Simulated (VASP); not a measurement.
# YTl (R-3m) in VASP: single point with PBEsol

Aim: the single point of YTl with PBEsol.

All numbers are computed with VASP 6.6.1; they aren't measurements. Logs are shortened: lines on timing, memory, paths and dates and some standing lists are left out, and cuts for length are marked.

## 1. The cell of the first run

The structure is trigonal, space group R-3m (No. 166). The conventional cell has a = 3.740 Å, b = 3.740 Å, c = 18.394 Å, α = 90.00°, β = 90.00°, γ = 120.00°. Tl (site symmetry -3m) has 6 Tl at 3.74 Å and 6 Y at 3.75 Å within 4.9 Å. Y (site symmetry -3m) has 6 Y at 3.74 Å and 6 Tl at 3.75 Å within 4.9 Å.

## 2. Single point, PBEsol

Contents of INCAR:

```
PREC     = Accurate       # precision mode
ENCUT    = 520            # plane-wave cutoff, eV
EDIFF    = 1E-6           # SCF threshold, eV
ISMEAR   = 0              # smearing method
SIGMA    = 0.1            # smearing width, eV
LREAL    = F              # projectors in reciprocal space
LASPH    = T              # aspherical terms in the spheres
NELM     = 80             # most SCF steps
ALGO     = Fast           # electronic algorithm
ISIF     = 2              # what is computed and relaxed
LWAVE    = F              # write WAVECAR
LCHARG   = T              # write CHGCAR
GGA      = PS             # functional
LELF     = T              # ELF
LVHAR    = T            
NBANDS   = 19             # bands
```

Contents of KPOINTS:

```
Automatic mesh
0
Gamma
  6 6 6
```

Contents of POSCAR:

```
YTl
1.0
    1.8699773640      1.0796319345      6.1314695869
   -1.8699773640      1.0796319345      6.1314695869
    0.0000000000     -2.1592638690      6.1314695869
Tl Y
1 1
Direct
    0.5000000000      0.5000000000      0.5000000000
    0.0000000000      0.0000000000      0.0000000000
```

Potentials or basis: VASP PAW PBE potentials, release 64 (Tl_d, Y_sv).

Started as:

```
cat potpaw_PBE.64/Tl_d/POTCAR potpaw_PBE.64/Y_sv/POTCAR > POTCAR
mpirun -np 1 vasp_std > vasp.out
```

OUTCAR:

```text
PREC = Accurate
   ENCUT = 520
   EDIFF = 1E-6
   ISMEAR = 0
   LREAL = F
   LASPH = T
   NELM = 80
   ISIF = 2
   GGA = PS

 ion  position               nearest neighbor table
   1  0.500  0.500  0.500-   2 3.75   2 3.75   2 3.75   2 3.75   2 3.75   2 3.75
   2  0.000  0.000  0.000-   1 3.75   1 3.75   1 3.75   1 3.75   1 3.75   1 3.75

  LATTYP: Found a trigonal (rhomboedric) cell.
 ALAT       =     6.5005645717
 COS(alpha) =     0.8344990308

  Lattice vectors:

 A1 = (   1.8699773640,   1.0796319345,   6.1314695869)
 A2 = (  -1.8699773640,   1.0796319345,   6.1314695869)
 A3 = (   0.0000000000,  -2.1592638690,   6.1314695869)

Analysis of symmetry for initial positions (statically):
=====================================================================
 Subroutine PRICEL returns:
 Original cell was already a primitive cell.

 Routine SETGRP: Setting up the symmetry group for a
 trigonal (rhombohedral) supercell.

 Subroutine GETGRP returns: Found 12 space group operations
 (whereof 12 operations were pure point group operations)
 out of a pool of 12 trial point group operations.

The static configuration has the point symmetry D_3d.

Analysis of symmetry for dynamics (positions and initial velocities):
=====================================================================
 Subroutine PRICEL returns:
 Original cell was already a primitive cell.

 Routine SETGRP: Setting up the symmetry group for a
 trigonal (rhombohedral) supercell.

 Subroutine GETGRP returns: Found 12 space group operations
 (whereof 12 operations were pure point group operations)
 out of a pool of 12 trial point group operations.

The dynamic configuration has the point symmetry D_3d.

 Subroutine INISYM returns: Found 12 space group operations
 (whereof 12 operations are pure point group operations),
 and found     1 'primitive' translations

----------------------------------------------------------------------------------------

                                     Primitive cell

  volume of cell :      74.2725

  direct lattice vectors                    reciprocal lattice vectors
     1.869977364  1.079631935  6.131469587     0.267382916  0.154373598  0.054364346
    -1.869977364  1.079631935  6.131469587    -0.267382916  0.154373598  0.054364346
     0.000000000 -2.159263869  6.131469587     0.000000000 -0.308747197  0.054364346

  length of vectors
     6.500564572  6.500564572  6.500564572     0.313496912  0.313496912  0.313496912

  position of ions in fractional coordinates (direct lattice)
     0.500000000  0.500000000  0.500000000
     0.000000000  0.000000000  0.000000000

  ion indices of the primitive-cell ions
   primitive index   ion index
                 1           1
                 2           2

----------------------------------------------------------------------------------------

 KPOINTS: Automatic mesh

Automatic generation of k-mesh.
 Grid dimensions read from file:
 generate k-points for:    6    6    6

 Generating k-lattice:

  Cartesian coordinates                     Fractional coordinates (reciprocal lattice)
     0.044563819  0.025728933  0.009060724     0.166666667 -0.000000000  0.000000000
    -0.044563819  0.025728933  0.009060724    -0.000000000  0.166666667  0.000000000
     0.000000000 -0.051457866  0.009060724     0.000000000  0.000000000  0.166666667

  Length of vectors
     0.052249485  0.052249485  0.052249485

  Shift w.r.t. Gamma in fractional coordinates (k-lattice)
     0.000000000  0.000000000  0.000000000

 Subroutine IBZKPT returns following result:
 ===========================================

 Found     32 irreducible k-points:

 Following reciprocal coordinates:
            Coordinates               Weight
  0.000000  0.000000  0.000000      1.000000
  0.166667 -0.000000  0.000000      6.000000
  0.333333 -0.000000 -0.000000      6.000000
  0.500000 -0.000000 -0.000000      3.000000
  0.166667  0.166667  0.000000      6.000000
  0.333333  0.166667 -0.000000     12.000000
[... 16 lines left out ...]
  0.500000  0.500000  0.166667      6.000000
 -0.333333  0.500000  0.166667     12.000000
 [... further k-points ...]
   k-points           NKPTS =     32   k-points in BZ     NKDIM =     32   number of bands    NBANDS=     19
   number of dos      NEDOS =    301   number of ions     NIONS =      2
   total plane-waves  NPLWV = 110592
   dimension x,y,z NGX =    48 NGY =   48 NGZ =   48
   dimension x,y,z NGXF=    96 NGYF=   96 NGZF=   96
   ions per type =               1   1
   NGX,Y,Z   is equivalent  to a cutoff of  12.28, 12.28, 12.28 a.u.
   NGXF,Y,Z  is equivalent  to a cutoff of  24.55, 24.55, 24.55 a.u.
 SYSTEM =  unknown system
   PREC   = accura    normal or accurate (medium, high low for compatibility)
   ISTART =      0    job   : 0-new  1-cont  2-samecut
   ICHARG =      2    charge: 1-file 2-atom 10-const
   ISPIN  =      1    spin polarized calculation?
   LNONCOLLINEAR =      F non collinear calculations
   LSORBIT =      F    spin-orbit coupling
   LASPH  =      T    aspherical Exc in radial PAW
   ENCUT  =  520.0 eV  38.22 Ry    6.18 a.u.  12.09 12.09 12.09*2*pi/ulx,y,z
   NELM   =     80;   NELMIN=  2; NELMDL= -5     # of ELM steps
   EDIFF  = 0.1E-05   stopping-criterion for ELM
   LREAL  =      F    real-space projection
   EDIFFG = 0.1E-04   stopping-criterion for IOM
   NSW    =      0    number of steps for IOM
   IBRION =     -1    ionic relax: 0-MD 1-quasi-New 2-CG
   NFREE  =      0    steps in history (QN), initial steepest desc. (CG)
   ISIF   =      2    stress and relaxation
   ISYM   =      2    0-nonsym 1-usesym 2-fastsym
   POTIM  = 0.5000    time-step for ionic-motion
   TEBEG  =    0.0;   TEEND  =   0.0 temperature during run
   PSTRESS=    0.0 pullay stress
   NELECT =      24.0000    total number of electrons
   NUPDOWN=      -1.0000    fix difference up-down
   EMIN   =  10.00;   EMAX   =-10.00  energy-range for DOS
   EFERMI =   0.00;   METHOD = LEGACY
   ISMEAR =     0;   SIGMA  =   0.10  broadening in eV -4-tet -1-fermi 0-gaus
   EFERMI_NEDOS =   21; number of points for ismear=-14 and -15
   IALGO  =     68    algorithm
   IMIX   =      4    mixing-type and parameters
     AMIX     =   0.40;   BMIX     =  1.00
     AMIX_MAG =   1.60;   BMIX_MAG =  1.00
  volume/ion in A,a.u.               =      37.14       250.61
  Fermi-wavevector in a.u.,A,eV,Ry     =   1.123404  2.122926 17.171048  1.262036
  Thomas-Fermi vector in A             =   2.260070
   LORBIT       =      0    0 simple, 1 ext, 2 COOP (PROOUT), +10 PAW based schemes
   GGA     = PS    functional components
   LHFCALC =     F    Hartree Fock is set to
   AEXX    =    0.0000 exact exchange contribution
   IVDW    =     0    specifies the selected vdW correction
   LEPSILON=     F    determine dielectric tensor
   LRPA    =     F    only Hartree local field effects (RPA)
 non-spin polarized calculation
 RMM-DIIS sequential band-by-band and
 Gauss-broadening in eV      SIGMA  =   0.10
  energy-cutoff  :      520.00
  volume of cell :       74.27
 maximum number of plane-waves:      2020
   NGX = 25   NGY = 25   NGZ = 25

 number of electron      24.0000000 magnetization

 Free energy of the ion-electron system (eV)
  ---------------------------------------------------
  ext. energy  EPLUGINS =         0.00000000
  ---------------------------------------------------
  free energy    TOTEN  =        -9.27742776 eV

  energy without entropy =       -9.26532017  energy(sigma->0) =       -9.27137396

 E-fermi :   3.2930     XC(G=0):  -9.1124

 val. band max:        3.2826340421   @ k =  -0.3333   0.1667   0.1667
 cond. band min:       3.2969918080   @ k =   0.5000  -0.0000  -0.0000
 fundamental gap:      0.0143577659
 Fermi energy:         3.2929720860

 k-point     1 :       0.0000    0.0000    0.0000
  band No.  band energies     occupation
      1     -40.2358      2.00000
      2     -20.2489      2.00000
      3     -20.0049      2.00000
      4     -20.0049      2.00000
      5      -7.8729      2.00000
      6      -7.8729      2.00000
[... 11 lines left out ...]
     18      10.4123      0.00000
     19      10.4123      0.00000

 k-point     2 :       0.1667   -0.0000    0.0000
  band No.  band energies     occupation
      1     -40.2299      2.00000
      2     -20.2396      2.00000
      3     -20.0737      2.00000
      4     -20.0212      2.00000
      5      -7.8989      2.00000
      6      -7.8175      2.00000
[... 11 lines left out ...]
     18       8.2648      0.00000
     19      10.0084      0.00000

 k-point     3 :       0.3333   -0.0000   -0.0000
  band No.  band energies     occupation
      1     -40.2180      2.00000
      2     -20.2209      2.00000
      3     -20.2083      2.00000
      4     -20.0534      2.00000
      5      -7.9521      2.00000
      6      -7.8091      2.00000
[... 11 lines left out ...]
     18       7.2373      0.00000
     19       9.3567      0.00000

 k-point     4 :       0.5000   -0.0000   -0.0000
  band No.  band energies     occupation
      1     -40.2121      2.00000
      2     -20.2742      2.00000
      3     -20.2115      2.00000
      4     -20.0694      2.00000
      5      -7.9792      2.00000
      6      -7.8447      2.00000
[... 11 lines left out ...]
     18       8.3310      0.00000
     19       9.0748      0.00000

 k-point     5 :       0.1667    0.1667    0.0000
  band No.  band energies     occupation
      1     -40.2299      2.00000
      2     -20.2396      2.00000
      3     -20.0737      2.00000
      4     -20.0211      2.00000
      5      -7.8986      2.00000
      6      -7.8180      2.00000
[... 11 lines left out ...]
     18       8.5793      0.00000
     19       9.7223      0.00000
[... 334 lines left out ...]
      2     -20.2400      2.00000
      3     -20.2114      2.00000
      4     -20.1048      2.00000
      5      -7.9079      2.00000
      6      -7.8305      2.00000
[... 11 lines left out ...]
     18       7.9041      0.00000
     19       9.4546      0.00000

 k-point    22 :      -0.1667    0.3333    0.1667
  band No.  band energies     occupation
      1     -40.2121      2.00000
      2     -20.2400      2.00000
      3     -20.2113      2.00000
      4     -20.1047      2.00000
      5      -7.9072      2.00000
      6      -7.8286      2.00000
[... 11 lines left out ...]
     18       7.6379      0.00000
     19       8.5725      0.00000

 k-point    23 :       0.5000    0.5000    0.1667
  band No.  band energies     occupation
      1     -40.2180      2.00000
      2     -20.2210      2.00000
      3     -20.2080      2.00000
      4     -20.0534      2.00000
      5      -7.9538      2.00000
      6      -7.8180      2.00000
[... 11 lines left out ...]
     18       8.0128      0.00000
     19       8.4282      0.00000

 k-point    24 :      -0.3333    0.5000    0.1667
  band No.  band energies     occupation
      1     -40.2121      2.00000
      2     -20.2398      2.00000
      3     -20.2113      2.00000
      4     -20.1048      2.00000
      5      -7.9090      2.00000
      6      -7.8335      2.00000
[... 11 lines left out ...]
     18       7.7908      0.00000
     19       8.8627      0.00000

 [... further k-points ...]

------------------------ aborting loop because EDIFF is reached ----------------------------------------

  FORCE on cell =-STRESS in cart. coord.  units (eV):
  Direction    XX          YY          ZZ          XY          YZ          ZX
  --------------------------------------------------------------------------------------
  -------------------------------------------------------------------------------------
  Total       -2.8962869     -2.8962869     -5.0667355      0.0000000     -0.0000000      0.0000000
  in kB      -62.4775886    -62.4775886   -109.2976728      0.0000000     -0.0000000      0.0000000
  external PRESSURE =     -78.0842833 kB  Pullay stress =       0.0000000 kB

 VOLUME and BASIS-vectors are now :
 -----------------------------------------------------------------------------
  energy-cutoff  :      520.00
  volume of cell :       74.27
      direct lattice vectors                 reciprocal lattice vectors
     1.869977364  1.079631935  6.131469587     0.267382916  0.154373598  0.054364346
    -1.869977364  1.079631935  6.131469587    -0.267382916  0.154373598  0.054364346
     0.000000000 -2.159263869  6.131469587     0.000000000 -0.308747197  0.054364346

 POSITION                                       TOTAL-FORCE (eV/Angst)
 -----------------------------------------------------------------------------------
      0.00000      0.00000      9.19720        -0.000000     -0.000000      0.000000
      0.00000      0.00000      0.00000         0.000000      0.000000     -0.000000
 -----------------------------------------------------------------------------------
    total drift:                                0.000000      0.000000     -0.000000

  FREE ENERGIE OF THE ION-ELECTRON SYSTEM (eV)
  ---------------------------------------------------
  free  energy   TOTEN  =        -9.2774277624 eV

  energy  without entropy=       -9.2653201671  energy(sigma->0) =       -9.27137396
```

Wall time 4.1 min (1 thread of Oxide Virtual Turin-like, shared host); peak memory 0.34 GiB.

Results:

- Free energy: -9.2774 eV
- Pressure: -7.8 GPa
- Band gap on the k mesh: zero (bands 12 and 13 overlap by 0.65 eV)

Caveat: the cell stands under tension; the PAW data sets were made with another functional, which shifts forces and pressure a little; spin-orbit coupling is left out, which moves the levels of the heavy elements.
